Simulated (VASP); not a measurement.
# Li2Pt (P6/mmm) in VASP: notebook

Runs on Li2Pt. Level: PBEsol. Tasks: single point, relaxation of cell and atoms.

All numbers are computed with VASP 6.6.1; they aren't measurements. Logs are shortened: lines on timing, memory, paths and dates and some standing lists are left out, and cuts for length are marked.

## 1. The cell of the first run

It takes space group P6/mmm (No. 191, hexagonal). Conventional cell: a = 4.168 Å, b = 4.168 Å, c = 2.633 Å, α = 90.00°, β = 90.00°, γ = 120.00°. Li (site symmetry -6m2) has 5 Li at 2.41 to 2.63 Å and 6 Pt at 2.74 Å within 3.2 Å. Within 3.5 Å of Pt (site symmetry 6/mmm) lie 2 Pt at 2.63 Å and 12 Li at 2.74 Å.

## 2. Single point, PBEsol

Contents of INCAR:

```
ALGO = Normal ; EDIFF = 1E-6
ENCUT = 520 ; GGA = PS
ISIF = 2 ; ISMEAR = 1
LASPH = T ; LCHARG = F
LREAL = F ; LWAVE = F
NBANDS = 15 ; NELM = 100
PREC = Accurate ; SIGMA = 0.2
```

Contents of KPOINTS:

```
k-points
0
Gamma
  12 12 16
```

Contents of POSCAR:

```
Li2Pt
1.0
    4.1684765816      0.0000000000      0.0000000000
   -2.0842382908      3.6100066148      0.0000000000
    0.0000000000      0.0000000000      2.6327390795
Li Pt
2 1
Direct
    0.3333333333      0.6666666667      0.5000000000
    0.6666666667      0.3333333333      0.5000000000
    0.0000000000      0.0000000000      0.0000000000
```

Potentials or basis: VASP PAW PBE potentials, release 64 (Li_sv, Pt).

Launch:

```sh
$ cat potpaw_PBE.64/Li_sv/POTCAR potpaw_PBE.64/Pt/POTCAR > POTCAR
$ mpirun -np 1 vasp_std > vasp.out
```

OUTCAR:

```text
EDIFF = 1E-6
   ENCUT = 520
   GGA = PS
   ISIF = 2
   ISMEAR = 1
   LASPH = T
   LREAL = F
   NELM = 100
   PREC = Accurate

 ion  position               nearest neighbor table
   1  0.333  0.667  0.500-   2 2.41   2 2.41   2 2.41   3 2.74   3 2.74   3 2.74   3 2.74   3 2.74
                             3 2.74
   2  0.667  0.333  0.500-   1 2.41   1 2.41   1 2.41   3 2.74   3 2.74   3 2.74   3 2.74   3 2.74
                             3 2.74
   3  0.000  0.000  0.000-   1 2.74   2 2.74   1 2.74   2 2.74   2 2.74   2 2.74   1 2.74   1 2.74
                             2 2.74   2 2.74   1 2.74   1 2.74

  LATTYP: Found a hexagonal cell.
 ALAT       =     4.1684765816
 C/A-ratio  =     0.6315830323

  Lattice vectors:

 A1 = (   4.1684765816,   0.0000000000,   0.0000000000)
 A2 = (  -2.0842382908,   3.6100066148,   0.0000000000)
 A3 = (   0.0000000000,   0.0000000000,   2.6327390795)

Analysis of symmetry for initial positions (statically):
=====================================================================
 Subroutine PRICEL returns:
 Original cell was already a primitive cell.

 Routine SETGRP: Setting up the symmetry group for a
 hexagonal supercell.

 Subroutine GETGRP returns: Found 24 space group operations
 (whereof 24 operations were pure point group operations)
 out of a pool of 24 trial point group operations.

The static configuration has the point symmetry D_6h.

Analysis of symmetry for dynamics (positions and initial velocities):
=====================================================================
 Subroutine PRICEL returns:
 Original cell was already a primitive cell.

 Routine SETGRP: Setting up the symmetry group for a
 hexagonal supercell.

 Subroutine GETGRP returns: Found 24 space group operations
 (whereof 24 operations were pure point group operations)
 out of a pool of 24 trial point group operations.

The dynamic configuration has the point symmetry D_6h.

 Subroutine INISYM returns: Found 24 space group operations
 (whereof 24 operations are pure point group operations),
 and found     1 'primitive' translations

----------------------------------------------------------------------------------------

                                     Primitive cell

  volume of cell :      39.6181

  direct lattice vectors                    reciprocal lattice vectors
[... 98 lines left out ...]
   TEBEG  =    0.0;   TEEND  =   0.0 temperature during run
   PSTRESS=    0.0 pullay stress
   NELECT =      16.0000    total number of electrons
   NUPDOWN=      -1.0000    fix difference up-down
   EMIN   =  10.00;   EMAX   =-10.00  energy-range for DOS
   EFERMI =   0.00;   METHOD = LEGACY
   ISMEAR =     1;   SIGMA  =   0.20  broadening in eV -4-tet -1-fermi 0-gaus
   EFERMI_NEDOS =   21; number of points for ismear=-14 and -15
   IALGO  =     38    algorithm
   IMIX   =      4    mixing-type and parameters
     AMIX     =   0.40;   BMIX     =  1.00
     AMIX_MAG =   1.60;   BMIX_MAG =  1.00
  volume/ion in A,a.u.               =      13.21        89.12
  Fermi-wavevector in a.u.,A,eV,Ry     =   1.210088  2.286735 19.923201  1.464314
  Thomas-Fermi vector in A             =   2.345646
   LORBIT       =      0    0 simple, 1 ext, 2 COOP (PROOUT), +10 PAW based schemes
   GGA     = PS    functional components
   LHFCALC =     F    Hartree Fock is set to
   AEXX    =    0.0000 exact exchange contribution
   IVDW    =     0    specifies the selected vdW correction
   LEPSILON=     F    determine dielectric tensor
   LRPA    =     F    only Hartree local field effects (RPA)
 non-spin polarized calculation
 Methfessel and Paxton  Order N= 1 SIGMA  =   0.20
  energy-cutoff  :      520.00
  volume of cell :       39.62
 maximum number of plane-waves:      1095
 NGX is ok and might be reduce to    32
   NGX = 15   NGY = 15   NGZ =  9

 number of electron      15.9999996 magnetization

 Free energy of the ion-electron system (eV)
  ---------------------------------------------------
  ext. energy  EPLUGINS =         0.00000000
  ---------------------------------------------------
  free energy    TOTEN  =       -12.35667327 eV

  energy without entropy =      -12.35789071  energy(sigma->0) =      -12.35707908

 E-fermi :   5.3152     XC(G=0): -10.3834

 val. band max:        5.3036867000   @ k =   0.2500   0.2500   0.1250
 cond. band min:       5.3154176215   @ k =   0.0000   0.0000   0.4375
 fundamental gap:      0.0117309215
 Fermi energy:         5.3152195432

 k-point     1 :       0.0000    0.0000    0.0000
  band No.  band energies     occupation
      1     -39.7631      2.00000
      2     -39.6452      2.00000
      3      -1.5388      2.00000
      4       0.7168      2.00000
      5       1.8653      2.00000
      6       1.8653      2.00000
      7       4.6405      2.00002
      8       4.6405      2.00002
      9       9.0633     -0.00000
     10       9.0633     -0.00000
     11      11.7170      0.00000
     12      11.7171      0.00000
     13      14.4325      0.00000
     14      15.4481      0.00000
[... 401 lines left out ...]
      2     -39.6686      2.00000
      3      -0.9308      2.00000
      4       1.1897      2.00000
      5       2.0952      2.00000
      6       2.5822      2.00000
      7       4.1485      2.00000
      8       4.3209      2.00000
      9       5.3497      0.71317
     10       6.7528     -0.00000
     11      12.8938      0.00000
     12      15.6676      0.00000
     13      16.3041      0.00000
     14      17.9453      0.00000
     15      19.5815      0.00000

 [... further k-points ...]

------------------------ aborting loop because EDIFF is reached ----------------------------------------

  FORCE on cell =-STRESS in cart. coord.  units (eV):
  Direction    XX          YY          ZZ          XY          YZ          ZX
  --------------------------------------------------------------------------------------
  -------------------------------------------------------------------------------------
  Total       -0.0226265     -0.0226265     -0.0545712      0.0000000     -0.0000000      0.0000000
  in kB       -0.9150302     -0.9150302     -2.2068896      0.0000000     -0.0000000      0.0000000
  external PRESSURE =      -1.3456500 kB  Pullay stress =       0.0000000 kB

 VOLUME and BASIS-vectors are now :
 -----------------------------------------------------------------------------
  energy-cutoff  :      520.00
  volume of cell :       39.62
      direct lattice vectors                 reciprocal lattice vectors
     4.168476582  0.000000000  0.000000000     0.239895794  0.138503901  0.000000000
    -2.084238291  3.610006615  0.000000000     0.000000000  0.277007803  0.000000000
     0.000000000  0.000000000  2.632739079     0.000000000  0.000000000  0.379832551

 POSITION                                       TOTAL-FORCE (eV/Angst)
 -----------------------------------------------------------------------------------
     -0.00000      2.40667      1.31637        -0.000000      0.000000      0.000000
      2.08424      1.20334      1.31637         0.000000      0.000000      0.000000
      0.00000      0.00000      0.00000        -0.000000      0.000000      0.000000
 -----------------------------------------------------------------------------------
    total drift:                                0.000000     -0.000000     -0.000000

  FREE ENERGIE OF THE ION-ELECTRON SYSTEM (eV)
  ---------------------------------------------------
  free  energy   TOTEN  =       -12.3566732674 eV

  energy  without entropy=      -12.3578907118  energy(sigma->0) =      -12.35707908
```

OSZICAR:

```text
N       E                     dE             d eps       ncg     rms          rms(c)
DAV:   1     0.720131414669E+02    0.72013E+02   -0.72142E+03  5274   0.111E+03
DAV:   2    -0.585561884416E+01   -0.77869E+02   -0.70889E+02  6194   0.238E+02
DAV:   3    -0.130325087386E+02   -0.71769E+01   -0.70207E+01  9722   0.473E+01
DAV:   4    -0.131295069764E+02   -0.96998E-01   -0.96604E-01  5684   0.777E+00
DAV:   5    -0.131310144081E+02   -0.15074E-02   -0.15073E-02  7447   0.739E-01    0.792E+00
DAV:   6    -0.125758142342E+02    0.55520E+00   -0.28198E+00  5522   0.143E+01    0.272E+00
DAV:   7    -0.123748725827E+02    0.20094E+00   -0.32458E-01  5487   0.515E+00    0.107E+00
DAV:   8    -0.123594355915E+02    0.15437E-01   -0.23338E-02  7137   0.110E+00    0.480E-01
DAV:   9    -0.123566130664E+02    0.28225E-02   -0.84700E-03  6420   0.779E-01    0.872E-02
DAV:  10    -0.123566713274E+02   -0.58261E-04   -0.12759E-04  6689   0.962E-02    0.135E-02
DAV:  11    -0.123566733587E+02   -0.20313E-05   -0.91191E-06  7385   0.246E-02    0.261E-03
DAV:  12    -0.123566732674E+02    0.91391E-07   -0.18449E-07  4983   0.400E-03
   1 F= -.12356673E+02 E0= -.12357079E+02  d E =0.121744E-02
```

It took 82 s on 1 thread of Intel Xeon Platinum 8259CL at 2.50GHz (Skylake/Cascade Lake), shared host; peak memory 0.23 GiB.

What came out:

- Free energy: -12.3567 eV
- Band gap on the k mesh: zero (bands 8 and 9 overlap by 1.84 eV)

Caveat: the cutoff is under 1.25 times the usual one of these potentials, so pressure, stress and relaxed cells hold a basis-set (Pulay) error; the PAW data sets were made with another functional, which shifts forces and pressure a little; spin-orbit coupling is left out, which moves the levels of the heavy elements.

## 3. Relaxation of cell and atoms, PBEsol

This run uses another cell than the first one, of 13.46 Å³/atom.

Contents of INCAR:

```
SYSTEM = Li2Pt
PREC = Accurate
ENCUT = 600
EDIFF = 1E-6
ISMEAR = 1
SIGMA = 0.2
LREAL = .False.
LASPH = .True.
NELM = 100
ALGO = Normal
ISIF = 3
LWAVE = .False.
LCHARG = .False.
GGA = PS
IBRION = 2
NSW = 100
EDIFFG = -0.002
```

Contents of KPOINTS:

```
Automatic mesh
0
Gamma
  12 12 16
  0 0 0
```

Contents of POSCAR:

```
Li2Pt
1.0
    4.1860000000      0.0000000000      0.0000000000
   -2.0930000000      3.6251823402      0.0000000000
    0.0000000000      0.0000000000      2.6610000000
Li Pt
2 1
Direct
    0.3333333333      0.6666666667      0.5000000000
    0.6666666667      0.3333333333      0.5000000000
    0.0000000000      0.0000000000      0.0000000000
```

Potentials or basis: VASP PAW PBE potentials, release 64 (Li_sv, Pt).

Launch:

```sh
$ cat potpaw_PBE.64/Li_sv/POTCAR potpaw_PBE.64/Pt/POTCAR > POTCAR
$ mpirun -np 1 vasp_std > vasp.out
```

It took 8.1 min on 1 thread of Intel Xeon Platinum 8259CL at 2.50GHz (Skylake/Cascade Lake), shared host; peak memory 0.27 GiB.

It converged, with:

```
Free energy                           : -12.3595 eV
Relaxed volume                        : 13.18 Å³/atom
Relaxed cell                          : a = 4.166 Å, b = 4.166 Å, c = 2.631 Å, α = 90.00°, β = 90.00°, γ = 120.00°
Space group after relaxing (to 0.1 Å) : P6/mmm (No. 191)
Energy gained by relaxing             : 2.0 meV/atom
Ionic steps                           : 10
Pressure after relaxing               : 0.0 GPa
Band gap on the k mesh                : zero (bands 8 and 9 overlap by 1.84 eV)
```

The path:
| step | energy change (eV) | largest force (eV/Å) | pressure (GPa) | volume (Å³) |
| --- | --- | --- | --- | --- |
| 1 | 0.0000 | 0.0000 | -1.79 | 40.38 |
| 2 | -0.0059 | 0.0000 | 0.15 | 39.51 |
| 3 | -0.0060 | 0.0000 | -0.06 | 39.59 |
| 4 | -0.0060 | 0.0000 | -0.02 | 39.58 |
| 5 | -0.0060 | 0.0000 | 0.03 | 39.55 |
| 6 | -0.0060 | 0.0000 | 0.02 | 39.53 |
| 7 | -0.0060 | 0.0000 | 0.08 | 39.50 |
| 8 | -0.0060 | 0.0000 | 0.04 | 39.53 |
| 9 | -0.0060 | 0.0000 | -0.01 | 39.55 |
| 10 | -0.0060 | 0.0000 | 0.00 | 39.54 |

Final structure:
```
CELL_PARAMETERS angstrom
4.16603 0.00000 0.00000
-2.08301 3.60789 0.00000
0.00000 0.00000 2.63079
ATOMIC_POSITIONS crystal
Li 0.33333 0.66667 0.50000
Li 0.66667 0.33333 0.50000
Pt 0.00000 0.00000 0.00000
```

Levels at points of the mesh, in eV from the Fermi level:
| k point | band 5 | band 6 | band 7 | band 8 | band 9 | band 10 | band 11 | band 12 |
| --- | --- | --- | --- | --- | --- | --- | --- | --- |
| (0.00, 0.00, 0.00) | -3.46 | -3.46 | -0.67 | -0.67 | 3.75 | 3.75 | 6.41 | 6.41 |
| (0.50, 0.00, 0.00) | -2.40 | -2.40 | -2.04 | -0.80 | -0.70 | 0.41 | 7.65 | 12.20 |
| (0.00, 0.00, 0.50) | -3.96 | -2.23 | -2.23 | 0.50 | 2.94 | 6.55 | 6.55 | 7.30 |
| (0.50, 0.00, 0.50) | -2.95 | -1.75 | -1.29 | 0.48 | 1.02 | 4.45 | 7.26 | 7.87 |

Caveat: the cutoff is under 1.25 times the usual one of these potentials, so pressure, stress and relaxed cells hold a basis-set (Pulay) error; the PAW data sets were made with another functional, which shifts forces and pressure a little; spin-orbit coupling is left out, which moves the levels of the heavy elements.

## 4. Single point, PBEsol

This run uses another cell than the first one, of 13.46 Å³/atom.

Contents of INCAR:

```
SYSTEM = Li2Pt
PREC     = Accurate       ! precision mode
ENCUT    = 520            ! plane-wave cutoff, eV
EDIFF    = 1E-6           ! SCF threshold, eV
ISMEAR   = 0              ! smearing method
SIGMA    = 0.1            ! smearing width, eV
LREAL    = .False.        ! projectors in reciprocal space
LASPH    = .True.         ! aspherical terms in the spheres
NELM     = 100            ! most SCF steps
ALGO     = Normal         ! electronic algorithm
ISIF     = 2              ! what is computed and relaxed
LWAVE    = .False.        ! write WAVECAR
LCHARG   = .False.        ! write CHGCAR
GGA      = PS             ! functional
NBANDS   = 15             ! bands
```

Contents of KPOINTS:

```
regular mesh
0
Gamma
  6 6 6
  0 0 0
```

POSCAR is that of step 3.

Launch:

```sh
$ cat potpaw_PBE.64/Li_sv/POTCAR potpaw_PBE.64/Pt/POTCAR > POTCAR
$ mpirun -np 1 vasp_std > vasp.out
```

Run time: 15 s. Hardware: 1 thread of Intel Xeon Platinum 8259CL at 2.50GHz (Skylake/Cascade Lake), shared host; peak memory 0.16 GiB.

The run converged. Its results:

```
Free energy            : -12.4182 eV
Band gap on the k mesh : zero (bands 8 and 9 overlap by 1.79 eV)
```

Levels at points of the mesh, in eV from the Fermi level:
```
           k point  band 4  band 5  band 6  band 7  band 8  band 9  band 10  band 11  band 12  band 13
(0.00, 0.00, 0.00)   -4.45   -3.38   -3.38   -0.69   -0.69    3.74     3.74     6.31     6.31     8.98
(0.50, 0.00, 0.00)   -3.93   -2.35   -2.34   -2.04   -0.82   -0.72     0.43     7.50    12.12    12.45
(0.00, 0.00, 0.50)   -3.81   -3.81   -2.21   -2.21    0.42    2.80     6.46     6.46     7.22    10.41
(0.50, 0.00, 0.50)   -4.05   -2.92   -1.74   -1.29    0.43    0.97     4.26     7.13     7.72     7.72
```

Caveat: the k points lie up to 0.39 Å⁻¹ apart, too coarse for converged energies and pressures of a metal; the cutoff is under 1.25 times the usual one of these potentials, so pressure, stress and relaxed cells hold a basis-set (Pulay) error; the PAW data sets were made with another functional, which shifts forces and pressure a little; spin-orbit coupling is left out, which moves the levels of the heavy elements.

## 5. Summary

```csv
task,cell,k mesh,cutoff (eV),smearing,gap on the mesh (eV)
single point,"a = 4.168, b = 4.168, c = 2.633 Å, angles 90.0, 90.0, 120.0°, 3 atoms",12 × 12 × 16,520,methfessel-paxton 0.2 eV,none
relaxation of cell and atoms,"relaxed from a = 4.186, b = 4.186, c = 2.661 Å, angles 90.0, 90.0, 120.0°, 3 atoms",12 × 12 × 16,600,methfessel-paxton 0.2 eV,none
single point,"a = 4.186, b = 4.186, c = 2.661 Å, angles 90.0, 90.0, 120.0°, 3 atoms",6 × 6 × 6,520,gaussian 0.1 eV,none
```

Alike in all rows: level PBEsol; potentials or basis VASP PAW PBE potentials, release 64 (Li_sv, Pt); no spin polarisation.

Caveats: some runs use coarse meshes; the cutoff is under 1.25 times the usual one of these potentials, so pressure, stress and relaxed cells hold a basis-set (Pulay) error; the PAW data sets were made with another functional, which shifts forces and pressure a little; spin-orbit coupling is left out, which moves the levels of the heavy elements.

Absolute energies hang on the potentials; compare differences alone.

The gap in the log of VASP goes by the Fermi energy; the results here count the filled bands.